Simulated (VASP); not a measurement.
# What goes wrong when SrAs2Pd2 is relaxed with a bad input, part 2 of 2

Some relaxations of SrAs2Pd2 get a fault in the input on purpose. Which of them show, and how? The starting structure is a computed structure from the Materials Project. The first relaxation on each setting starts from this cell expanded by 3 % in volume.

VASP 6.6.1.

Results so far: reference 19.44 Å³ an atom.

## (5) Relaxation with an ionic step far too long

Level of this step: PBEsol; plane waves and PAW (Pd, Sr_sv, As) (VASP).

A slip made on purpose: an ionic step far too long. Against step 2 the input has IBRION = 1 and POTIM = 2 (also changed: NELM and NSW).

File INCAR:

```
SYSTEM = SrAs2Pd2
PREC = Accurate
ENCUT = 450
EDIFF = 1E-06
NELM = 60
ISMEAR = 1
SIGMA = 0.15
LREAL = .FALSE.
ALGO = Normal
GGA = PS
NBANDS = 26
LASPH = .TRUE.
LORBIT = 11
LWAVE = .FALSE.
LCHARG = .FALSE.
KPAR = 8
IBRION = 1
NSW = 30
ISIF = 3
EDIFFG = -0.006
POTIM = 2
```

File POSCAR:

```
SrAs2Pd2
1.0
   -2.2208016505      2.2208016505      5.2055921894
    2.2208016505     -2.2208016505      5.2055921894
    2.2208016505      2.2208016505     -5.2055921894
Pd Sr As
2 1 2
Direct
    0.2500000000      0.7500000000      0.5000000000
    0.7500000000      0.2500000000      0.5000000000
    0.0000000000      0.0000000000      0.0000000000
    0.3762072200      0.3762072200      0.0000000000
    0.6237927800      0.6237927800      0.0000000000
```

File KPOINTS:

```
Automatic mesh
0
Gamma
10 10 10
0 0 0
```

Potentials, in the order of the species: Pd, Sr_sv and As (PBE family, release 64).

Run with:

```console
$ mpirun -np 8 vasp_std
```

Log:

```text
[... set-up lines as in an earlier step ...]
 entering main loop
       N       E                     dE             d eps       ncg     rms          rms(c)
DAV:   1     0.200936570010E+03    0.20094E+03   -0.17652E+04  5304   0.127E+03
DAV:   2    -0.178299950345E+02   -0.21877E+03   -0.21255E+03  5930   0.270E+02
DAV:   3    -0.281489523745E+02   -0.10319E+02   -0.10194E+02  7398   0.535E+01
DAV:   4    -0.284337805653E+02   -0.28483E+00   -0.28434E+00  7722   0.776E+00
[...]
DAV:  11    -0.278679352943E+02   -0.15558E-04   -0.26250E-04  7298   0.115E-01    0.286E-02
DAV:  12    -0.278679357582E+02   -0.46387E-06   -0.20645E-05  6166   0.343E-02    0.623E-03
DAV:  13    -0.278679361234E+02   -0.36516E-06   -0.20203E-06  4884   0.873E-03
   1 F= -.27867936E+02 E0= -.27867709E+02  d E =-.278679E+02
[... from here on, the cycles between the ionic steps are left out ...]
   2 F= -.22192378E+02 E0= -.22192242E+02  d E =0.567556E+01
   3 F= -.27862325E+02 E0= -.27862643E+02  d E =-.566995E+01
   4 F= -.27800082E+02 E0= -.27800820E+02  d E =0.622430E-01
   5 F= -.27953964E+02 E0= -.27954230E+02  d E =-.153882E+00
   6 F= -.27895461E+02 E0= -.27895484E+02  d E =0.585034E-01
   7 F= -.27961507E+02 E0= -.27961522E+02  d E =-.660465E-01
   8 F= -.27956380E+02 E0= -.27956306E+02  d E =0.512693E-02
   9 F= -.27962686E+02 E0= -.27962665E+02  d E =-.630557E-02
  10 F= -.27962695E+02 E0= -.27962667E+02  d E =-.893004E-05
 BRION: g(F)=  0.198E-06 g(S)=  0.990E-06 retain N=  1 mean eig= 0.30
 eig:   0.298
 reached required accuracy - stopping structural energy minimisation
```

Elapsed: 4.1 min, on 8 MPI ranks of Intel Xeon 6975P-C (Granite Rapids), shared host; peak memory 3.9 GiB.

From OUTCAR (step 5):

```text
  Total       -0.0000031     -0.0000031      0.0050640      0.0000000     -0.0000000      0.0000000
  in kB       -0.0000515     -0.0000515      0.0834847      0.0000000     -0.0000000      0.0000000
  external PRESSURE =       0.0277939 kB  Pullay stress =       0.0000000 kB

 POSITION                                       TOTAL-FORCE (eV/Angst)
 -----------------------------------------------------------------------------------
      2.17979      0.00000      2.55671        -0.000000     -0.000000     -0.000000
      0.00000      2.17979      2.55671        -0.000000     -0.000000     -0.000000
     -0.00000     -0.00000      0.00000        -0.000000     -0.000000     -0.000000
     -0.00000     -0.00000      3.83999         0.000000      0.000000     -0.000716
      0.00000      0.00000      6.38683         0.000000      0.000000      0.000716
 -----------------------------------------------------------------------------------
    total drift:                               -0.000000     -0.000000      0.000000

  FREE ENERGIE OF THE ION-ELECTRON SYSTEM (eV)
  ---------------------------------------------------
  free  energy   TOTEN  =       -27.9626948015 eV

  energy  without entropy=      -27.9626110520  energy(sigma->0) =      -27.96266688

[... 2 parts as in an earlier step ...]

[... 2 further parts left out ...]
[key lines of the parts left out:]
E-fermi :   6.6579
```

Logs of long relaxations may skip ionic steps without a mark.

With an ionic step far too long the cell ends at 19.437 Å³ an atom, -0.01 % from the reference.

## (6) Relaxation with a k mesh far too coarse

A slip made on purpose: a k mesh far too coarse. Against step 2 the input has a 1×1×1 mesh (also changed: NELM, NCORE and KPAR).

Changes to INCAR since step 5:

```diff
@@ -15,7 +15,6 @@
 LCHARG = .FALSE.
-KPAR = 8
-IBRION = 1
-NSW = 30
+NCORE = 8
+IBRION = 2
+NSW = 50
 ISIF = 3
 EDIFFG = -0.006
-POTIM = 2
```

POSCAR is that of step 5.

File KPOINTS:

```
Automatic mesh
0
Gamma
1 1 1
0 0 0
```

Run with:

```console
$ mpirun -np 8 vasp_std
```

Log:

```text
[banner, memory and clock lines left out]
running    8 mpi-ranks, on    1 nodes
[...]
[... a notice as in an earlier step ...]

 [... a notice as in an earlier step ...]

 LDA part: xc-table for (Slater+PW92), standard interpolation
 POSCAR, INCAR and KPOINTS ok, starting setup
[...]
entering main loop
       N       E                     dE             d eps       ncg     rms          rms(c)
DAV:   1     0.198214995268E+03    0.19821E+03   -0.17435E+04    52   0.126E+03
DAV:   2    -0.121701163091E+02   -0.21039E+03   -0.20434E+03    54   0.261E+02
DAV:   3    -0.228133094966E+02   -0.10643E+02   -0.10447E+02    70   0.545E+01
DAV:   4    -0.233011908046E+02   -0.48788E+00   -0.48637E+00    80   0.917E+00
[...]
DAV:  16    -0.226438387279E+02   -0.20801E-04   -0.28762E-04    54   0.805E-02    0.277E-02
DAV:  17    -0.226438415473E+02   -0.28194E-05   -0.68462E-05    64   0.351E-02    0.959E-03
DAV:  18    -0.226438418220E+02   -0.27470E-06   -0.19896E-06    76   0.605E-03
   1 F= -.22643842E+02 E0= -.22618119E+02  d E =-.226438E+02
[... from here on, the cycles between the ionic steps are left out ...]
   2 F= -.23075528E+02 E0= -.23047352E+02  d E =-.431686E+00
   3 F= -.23149645E+02 E0= -.23121435E+02  d E =-.505803E+00
   4 F= -.23155632E+02 E0= -.23127423E+02  d E =-.511790E+00
   5 F= -.23254766E+02 E0= -.23226562E+02  d E =-.991342E-01
   6 F= -.23258852E+02 E0= -.23230645E+02  d E =-.103220E+00
   7 F= -.23263015E+02 E0= -.23234807E+02  d E =-.416250E-02
   8 F= -.23263605E+02 E0= -.23235398E+02  d E =-.475306E-02
   9 F= -.23263731E+02 E0= -.23235523E+02  d E =-.125952E-03
  10 F= -.23263731E+02 E0= -.23235523E+02  d E =-.126246E-03
  11 F= -.23263764E+02 E0= -.23235555E+02  d E =-.320916E-04
  12 F= -.23263766E+02 E0= -.23235558E+02  d E =-.347887E-04
  13 F= -.23263764E+02 E0= -.23235555E+02  d E =-.320394E-04
  14 F= -.23263767E+02 E0= -.23235559E+02  d E =-.353531E-04
  15 F= -.23263767E+02 E0= -.23235559E+02  d E =-.357307E-04
  16 F= -.23263767E+02 E0= -.23235559E+02  d E =-.352502E-04
  17 F= -.23263769E+02 E0= -.23235561E+02  d E =-.201250E-05
  18 F= -.23263770E+02 E0= -.23235562E+02  d E =-.374198E-05
[...]
reached required accuracy - stopping structural energy minimisation
```

The job ended after 22 s (8 MPI ranks; peak memory 1 GiB; 2.8 min of CPU time).

Parts of OUTCAR (step 6):

```text
  Total       -0.0143382     -0.0143382     -0.0266071      0.0000000      0.0000000      0.0000000
  in kB       -0.2180517     -0.2180517     -0.4046348      0.0000000      0.0000000      0.0000000
  external PRESSURE =      -0.2802460 kB  Pullay stress =       0.0000000 kB

 POSITION                                       TOTAL-FORCE (eV/Angst)
 -----------------------------------------------------------------------------------
      2.38498      0.00000      2.31518        -0.000000     -0.000000      0.000000
      0.00000      2.38498      2.31518        -0.000000     -0.000000     -0.000000
      0.00000      0.00000     -0.00000        -0.000000     -0.000000      0.000000
      0.00000      0.00000      3.39769         0.000000      0.000000     -0.003586
      0.00000      0.00000      5.86305         0.000000      0.000000      0.003586
 -----------------------------------------------------------------------------------
    total drift:                               -0.000000     -0.000000      0.000000

  FREE ENERGIE OF THE ION-ELECTRON SYSTEM (eV)
  ---------------------------------------------------
  free  energy   TOTEN  =       -23.2637704918 eV

  energy  without entropy=      -23.1791459525  energy(sigma->0) =      -23.23556231

[... 1 part as in an earlier step ...]

[... 3 further parts left out ...]
[key lines of the parts left out:]
E-fermi :   6.1513
```

With a k mesh far too coarse the cell ends at 21.070 Å³ an atom, +8.40 % from the reference, a by +9.4 % and c by -9.4 %.

## (7) Comparison

```csv
run,ended,volume (Å³/atom),change (%),pressure left (GPa),core minutes
reference,converged,19.438,-,0.0,18.9
a functional's name that the tag doesn't take,stopped by VASP,-,-,-,0.88
a cutoff far too low,stopped by VASP,-,-,-,4.8
an ionic step far too long,converged,19.437,-0.01,0.0,32.7
a k mesh far too coarse,converged,21.07,8.4,-0.03,2.93
```

Core minutes are wall time times ranks, summed over the relaxations behind a row (those for a bulk modulus apart), on shared hosts.

## (8) Results

```json
{"volume of the reference": "19.44 Å³/atom", "volume against the reference, an ionic step far too long": "-0.01 %", "volume against the reference, a k mesh far too coarse": "+8.40 %", "run with a functional's name that the tag doesn't take": "stopped by VASP", "run with a cutoff far too low": "stopped by VASP"}
```

**Reading.** VASP stopped by itself in the runs with a functional's name that the tag doesn't take and a cutoff far too low. Finished, but with signs in the output that stand out against the reference: an ionic step far too long, with the volume changed by less than 0.1 % (signs: an energy that rises by up to 1.1 eV an atom on the way); a k mesh far too coarse, with the volume changed by +8.4 %, a by +9.4 % and c by -9.4 % (signs: 2.3 GPa at the first ionic step (of the first relaxations, not shown; reference: -5.1 GPa) and a large entropy term in the energy). The reference was restarted once and the runs with a slip weren't, so their cells may not have settled fully. Further runs on this material are not shown.

[Lines on the potential files, build, host, timing and source positions are cut from VASP's logs without a mark.]

[Logs are printed without paths, hosts, clocks, repeated set-up lines and the standing remarks that a program may print on its own settings, such as how far it seeks lower states.]

[Hosts, paths, dates, database ids (printed as entryN), source tags and the programs' standing remarks are cut or masked in the printed files.]
